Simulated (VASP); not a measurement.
# ZnGeAs2 (R3m) in VASP: single point with PBEsol

Aim: the single point of ZnGeAs2 with PBEsol.

Everything below comes from runs of VASP 6.6.1. Logs are shortened: lines on timing, memory, paths and dates and some standing lists are left out, and cuts for length are marked.

### 1 The cell of the first run

The structure is trigonal, space group R3m (No. 160). Conventional cell: a = 4.070 Å, b = 4.070 Å, c = 19.774 Å, α = 90.00°, β = 90.00°, γ = 120.00°. Zn (site symmetry 3m) has 4 As at 2.42 to 2.56 Å within 3.2 Å. Within 3.2 Å of Ge (site symmetry 3m) lie 4 As at 2.42 to 2.57 Å. Within 3.2 Å of As (site symmetry 3m) lie 1 Ge at 2.42 Å and 3 Zn at 2.42 Å. As (site symmetry 3m) has 1 Zn at 2.56 Å and 3 Ge at 2.57 Å within 3.4 Å.

### 2 Single point, PBEsol

The input, INCAR:

```
SYSTEM = ZnGeAs2
PREC = Accurate
ENCUT = 500
EDIFF = 1E-6
ISMEAR = -1
SIGMA = 0.1
LREAL = .False.
LASPH = .True.
NELM = 120
ALGO = Normal
ISIF = 2
LWAVE = .False.
LCHARG = .False.
GGA = PS
NBANDS = 26
GGA_COMPAT = .False.
```

The input, KPOINTS:

```
regular mesh
0
Gamma
  6 6 6
  0 0 0
```

The input, POSCAR:

```
ZnGeAs2
1.0
    2.0350391100      1.1749303800      6.5911826100
   -2.0350391100      1.1749303800      6.5911826100
    0.0000000000     -2.3498607500      6.5911826100
Zn Ge As
1 1 2
Direct
    0.5080619994      0.5080619994      0.5080620016
    0.9928819988      0.9928819988      0.9928820030
    0.8706959987      0.8706959987      0.8706960024
    0.3783599996      0.3783599996      0.3783600012
```

Potentials or basis: VASP PAW PBE potentials, release 64 (Zn, Ge_d, As).

Started as:

```
$ cat potpaw_PBE.64/Zn/POTCAR potpaw_PBE.64/Ge_d/POTCAR potpaw_PBE.64/As/POTCAR > POTCAR
$ mpirun -np 1 vasp_std > vasp.out
```

OUTCAR:

```text
SYSTEM = ZnGeAs2
   PREC = Accurate
   ENCUT = 500
   EDIFF = 1E-6
   ISMEAR = -1
   LREAL = .False.
   LASPH = .True.
   NELM = 120
   ISIF = 2
   GGA = PS

 ion  position               nearest neighbor table
   1  0.508  0.508  0.508-   3 2.42   3 2.42   3 2.42   4 2.56
   2  0.993  0.993  0.993-   3 2.42   4 2.57   4 2.57   4 2.57
   3  0.871  0.871  0.871-   2 2.42   1 2.42   1 2.42   1 2.42
   4  0.378  0.378  0.378-   1 2.56   2 2.57   2 2.57   2 2.57

  LATTYP: Found a trigonal (rhomboedric) cell.
 ALAT       =     6.9975376937
 COS(alpha) =     0.8308449289

  Lattice vectors:

 A1 = (   2.0350391100,   1.1749303800,   6.5911826100)
 A2 = (  -2.0350391100,   1.1749303800,   6.5911826100)
 A3 = (   0.0000000000,  -2.3498607500,   6.5911826100)

Analysis of symmetry for initial positions (statically):
=====================================================================
 Subroutine PRICEL returns:
 Original cell was already a primitive cell.

 Routine SETGRP: Setting up the symmetry group for a
 trigonal (rhombohedral) supercell.

 Subroutine GETGRP returns: Found  6 space group operations
 (whereof  6 operations were pure point group operations)
 out of a pool of 12 trial point group operations.

The static configuration has the point symmetry C_3v.

Analysis of symmetry for dynamics (positions and initial velocities):
=====================================================================
 Subroutine PRICEL returns:
 Original cell was already a primitive cell.

 Routine SETGRP: Setting up the symmetry group for a
 trigonal (rhombohedral) supercell.

 Subroutine GETGRP returns: Found  6 space group operations
 (whereof  6 operations were pure point group operations)
 out of a pool of 12 trial point group operations.

The dynamic configuration has the point symmetry C_3v.

 Subroutine INISYM returns: Found  6 space group operations
 (whereof  6 operations are pure point group operations),
 and found     1 'primitive' translations

----------------------------------------------------------------------------------------

                                     Primitive cell

  volume of cell :      94.5583

  direct lattice vectors                    reciprocal lattice vectors
     2.035039110  1.174930380  6.591182610     0.245695524  0.141852377  0.050572614
    -2.035039110  1.174930380  6.591182610    -0.245695524  0.141852377  0.050572614
     0.000000000 -2.349860750  6.591182610     0.000000000 -0.283704754  0.050572614

  length of vectors
     6.997537694  6.997537694  6.997537691     0.288176988  0.288176988  0.288176988

  position of ions in fractional coordinates (direct lattice)
     0.508061999  0.508061999  0.508062002
     0.992881999  0.992881999  0.992882003
     0.870695999  0.870695999  0.870696002
     0.378360000  0.378360000  0.378360001

  ion indices of the primitive-cell ions
   primitive index   ion index
                 1           1
                 2           2
                 3           3
                 4           4

----------------------------------------------------------------------------------------

 KPOINTS: regular mesh

Automatic generation of k-mesh.
 Grid dimensions read from file:
 generate k-points for:    6    6    6

 Generating k-lattice:

  Cartesian coordinates                     Fractional coordinates (reciprocal lattice)
     0.040949254  0.023642063  0.008428769     0.166666667 -0.000000000  0.000000000
    -0.040949254  0.023642063  0.008428769    -0.000000000  0.166666667  0.000000000
     0.000000000 -0.047284126  0.008428769     0.000000000  0.000000000  0.166666667

  Length of vectors
     0.048029498  0.048029498  0.048029498

  Shift w.r.t. Gamma in fractional coordinates (k-lattice)
     0.000000000  0.000000000  0.000000000

 Subroutine IBZKPT returns following result:
 ===========================================

 Found     32 irreducible k-points:

 Following reciprocal coordinates:
            Coordinates               Weight
  0.000000  0.000000  0.000000      1.000000
  0.166667  0.000000  0.000000      6.000000
  0.333333  0.000000  0.000000      6.000000
  0.500000  0.000000 -0.000000      3.000000
  0.166667  0.166667  0.000000      6.000000
  0.333333  0.166667  0.000000     12.000000
[... 16 lines left out ...]
  0.500000  0.500000  0.166667      6.000000
 -0.333333  0.500000  0.166667     12.000000
 [... further k-points ...]
   k-points           NKPTS =     32   k-points in BZ     NKDIM =     32   number of bands    NBANDS=     26
   number of dos      NEDOS =    301   number of ions     NIONS =      4
   total plane-waves  NPLWV = 157464
   dimension x,y,z NGX =    54 NGY =   54 NGZ =   54
   dimension x,y,z NGXF=   108 NGYF=  108 NGZF=  108
   ions per type =               1   1   2
   NGX,Y,Z   is equivalent  to a cutoff of  12.83, 12.83, 12.83 a.u.
   NGXF,Y,Z  is equivalent  to a cutoff of  25.66, 25.66, 25.66 a.u.
 SYSTEM =  ZnGeAs2
   PREC   = accura    normal or accurate (medium, high low for compatibility)
   ISTART =      0    job   : 0-new  1-cont  2-samecut
   ICHARG =      2    charge: 1-file 2-atom 10-const
   ISPIN  =      1    spin polarized calculation?
   LNONCOLLINEAR =      F non collinear calculations
   LSORBIT =      F    spin-orbit coupling
   LASPH  =      T    aspherical Exc in radial PAW
   ENCUT  =  500.0 eV  36.75 Ry    6.06 a.u.  12.76 12.76 12.76*2*pi/ulx,y,z
   NELM   =    120;   NELMIN=  2; NELMDL= -5     # of ELM steps
   EDIFF  = 0.1E-05   stopping-criterion for ELM
   LREAL  =      F    real-space projection
   EDIFFG = 0.1E-04   stopping-criterion for IOM
   NSW    =      0    number of steps for IOM
   IBRION =     -1    ionic relax: 0-MD 1-quasi-New 2-CG
   NFREE  =      0    steps in history (QN), initial steepest desc. (CG)
   ISIF   =      2    stress and relaxation
   ISYM   =      2    0-nonsym 1-usesym 2-fastsym
   POTIM  = 0.5000    time-step for ionic-motion
   TEBEG  =    0.0;   TEEND  =   0.0 temperature during run
   PSTRESS=    0.0 pullay stress
   NELECT =      36.0000    total number of electrons
   NUPDOWN=      -1.0000    fix difference up-down
   EMIN   =  10.00;   EMAX   =-10.00  energy-range for DOS
   EFERMI =   0.00;   METHOD = LEGACY
   ISMEAR =    -1;   SIGMA  =   0.10  broadening in eV -4-tet -1-fermi 0-gaus
   EFERMI_NEDOS =   21; number of points for ismear=-14 and -15
   IALGO  =     38    algorithm
   IMIX   =      4    mixing-type and parameters
     AMIX     =   0.40;   BMIX     =  1.00
     AMIX_MAG =   1.60;   BMIX_MAG =  1.00
  volume/ion in A,a.u.               =      23.64       159.53
  Fermi-wavevector in a.u.,A,eV,Ry     =   1.186522  2.242202 19.154754  1.407835
  Thomas-Fermi vector in A             =   2.322693
   LORBIT       =      0    0 simple, 1 ext, 2 COOP (PROOUT), +10 PAW based schemes
   GGA     = PS    functional components
   LHFCALC =     F    Hartree Fock is set to
   AEXX    =    0.0000 exact exchange contribution
   IVDW    =     0    specifies the selected vdW correction
   LEPSILON=     F    determine dielectric tensor
   LRPA    =     F    only Hartree local field effects (RPA)
 non-spin polarized calculation
  energy-cutoff  :      500.00
  volume of cell :       94.56
 maximum number of plane-waves:      2437
 NGX is ok and might be reduce to    54
   NGX = 25   NGY = 25   NGZ = 25

 number of electron      36.0000001 magnetization

 Free energy of the ion-electron system (eV)
  ---------------------------------------------------
  ext. energy  EPLUGINS =         0.00000000
  ---------------------------------------------------
  free energy    TOTEN  =       -16.98956474 eV

  energy without entropy =      -16.96076186  energy(sigma->0) =      -16.97516330

 E-fermi :   3.0956     XC(G=0):  -9.5413

 val. band max:        3.0633183637   @ k =   0.3333   0.3333   0.1667
 cond. band min:       3.1103690382   @ k =   0.3333   0.3333   0.3333
 fundamental gap:      0.0470506746
 Fermi energy:         3.0956013413

 k-point     1 :       0.0000    0.0000    0.0000
  band No.  band energies     occupation
      1     -21.9373      2.00000
      2     -21.9373      2.00000
      3     -21.9120      2.00000
      4     -21.8993      2.00000
      5     -21.8993      2.00000
      6      -9.9468      2.00000
[... 18 lines left out ...]
     25       8.3749      0.00000
     26       9.6627      0.00000

 k-point     2 :       0.1667    0.0000    0.0000
  band No.  band energies     occupation
      1     -21.9379      2.00000
      2     -21.9359      2.00000
      3     -21.9111      2.00000
      4     -21.9000      2.00000
      5     -21.8995      2.00000
      6      -9.6915      2.00000
[... 18 lines left out ...]
     25       9.2564      0.00000
     26      10.4879      0.00000

 k-point     3 :       0.3333    0.0000    0.0000
  band No.  band energies     occupation
      1     -21.9392      2.00000
      2     -21.9333      2.00000
      3     -21.9092      2.00000
      4     -21.9013      2.00000
      5     -21.8998      2.00000
      6      -8.9926      2.00000
[... 18 lines left out ...]
     25       9.8769      0.00000
     26      10.4482      0.00000

 k-point     4 :       0.5000    0.0000   -0.0000
  band No.  band energies     occupation
      1     -21.9399      2.00000
      2     -21.9319      2.00000
      3     -21.9083      2.00000
      4     -21.9020      2.00000
      5     -21.9000      2.00000
      6      -8.3156      2.00000
[... 18 lines left out ...]
     25       9.3464      0.00000
     26      11.1305      0.00000
[... 496 lines left out ...]
      1     -21.9389      2.00000
      2     -21.9328      2.00000
      3     -21.9084      2.00000
      4     -21.9017      2.00000
      5     -21.9003      2.00000
      6      -8.4784      2.00000
[... 18 lines left out ...]
     25      10.0989      0.00000
     26      10.7999      0.00000

 k-point    23 :       0.5000    0.5000    0.1667
  band No.  band energies     occupation
      1     -21.9392      2.00000
      2     -21.9333      2.00000
      3     -21.9092      2.00000
      4     -21.9014      2.00000
      5     -21.8998      2.00000
      6      -8.8737      2.00000
[... 18 lines left out ...]
     25      10.8580      0.00000
     26      11.1730      0.00000

 k-point    24 :      -0.3333    0.5000    0.1667
  band No.  band energies     occupation
      1     -21.9389      2.00000
      2     -21.9328      2.00000
      3     -21.9084      2.00000
      4     -21.9017      2.00000
      5     -21.9003      2.00000
      6      -8.3641      2.00000
[... 18 lines left out ...]
     25      10.6963      0.00000
     26      11.1234      0.00000

 [... further k-points ...]

------------------------ aborting loop because EDIFF is reached ----------------------------------------

  FORCE on cell =-STRESS in cart. coord.  units (eV):
  Direction    XX          YY          ZZ          XY          YZ          ZX
  --------------------------------------------------------------------------------------
  -------------------------------------------------------------------------------------
  Total       -1.5283847     -1.5283847     -1.4023572      0.0000000     -0.0000000      0.0000000
  in kB      -25.8966606    -25.8966605    -23.7612759      0.0000000     -0.0000000      0.0000000
  external PRESSURE =     -25.1848657 kB  Pullay stress =       0.0000000 kB

 VOLUME and BASIS-vectors are now :
 -----------------------------------------------------------------------------
  energy-cutoff  :      500.00
  volume of cell :       94.56
      direct lattice vectors                 reciprocal lattice vectors
     2.035039110  1.174930380  6.591182610     0.245695524  0.141852377  0.050572614
    -2.035039110  1.174930380  6.591182610    -0.245695524  0.141852377  0.050572614
     0.000000000 -2.349860750  6.591182610     0.000000000 -0.283704754  0.050572614

 POSITION                                       TOTAL-FORCE (eV/Angst)
 -----------------------------------------------------------------------------------
      0.00000     -0.00000     10.04619         0.000000     -0.000000     -0.004974
      0.00000      0.00000     19.63280         0.000000      0.000000      0.099985
      0.00000      0.00000     17.21675         0.000000     -0.000000     -0.074089
      0.00000      0.00000      7.48152         0.000000     -0.000000     -0.020922
 -----------------------------------------------------------------------------------
    total drift:                               -0.000000      0.000009      0.000295

  FREE ENERGIE OF THE ION-ELECTRON SYSTEM (eV)
  ---------------------------------------------------
  free  energy   TOTEN  =       -16.9895647359 eV

  energy  without entropy=      -16.9607618646  energy(sigma->0) =      -16.97516330
```

Run time: 3.2 min. Hardware: 1 thread of Intel Xeon 8481C, shared host; peak memory 0.44 GiB.

What came out:

```yaml
Free_energy: -16.9896 eV
Pressure: -2.5 GPa
Largest_force: 0.100 eV/Å
Band_gap_on_the_k_mesh: zero (bands 18 and 19 overlap by 0.58 eV)
```

Forces in eV/Å, atoms in the order of the input:
```
Zn   0.000  0.000 -0.005
Ge   0.000  0.000  0.100
As   0.000  0.000 -0.074
As   0.000  0.000 -0.021
```

Levels at points of the mesh, in eV from the Fermi level:
```
           k point  band 15  band 16  band 17  band 18  band 19  band 20  band 21  band 22
(0.00, 0.00, 0.00)    -1.76    -1.32    -0.26     0.32     0.32     1.72     2.40     2.40
(0.50, 0.00, 0.00)    -3.75    -3.17    -2.92    -1.39     0.85     3.09     3.36     4.84
(0.50, 0.50, 0.00)    -3.14    -2.95    -1.23    -0.89    -0.26     1.12     2.31     3.69
(0.50, 0.50, 0.50)    -1.65    -1.65    -0.23    -0.08    -0.08     2.29     2.90     2.90
```

Caveat: the PAW data sets were made with another functional, which shifts forces and pressure a little.

The gap in the log of VASP goes by the Fermi energy; the results here count the filled bands.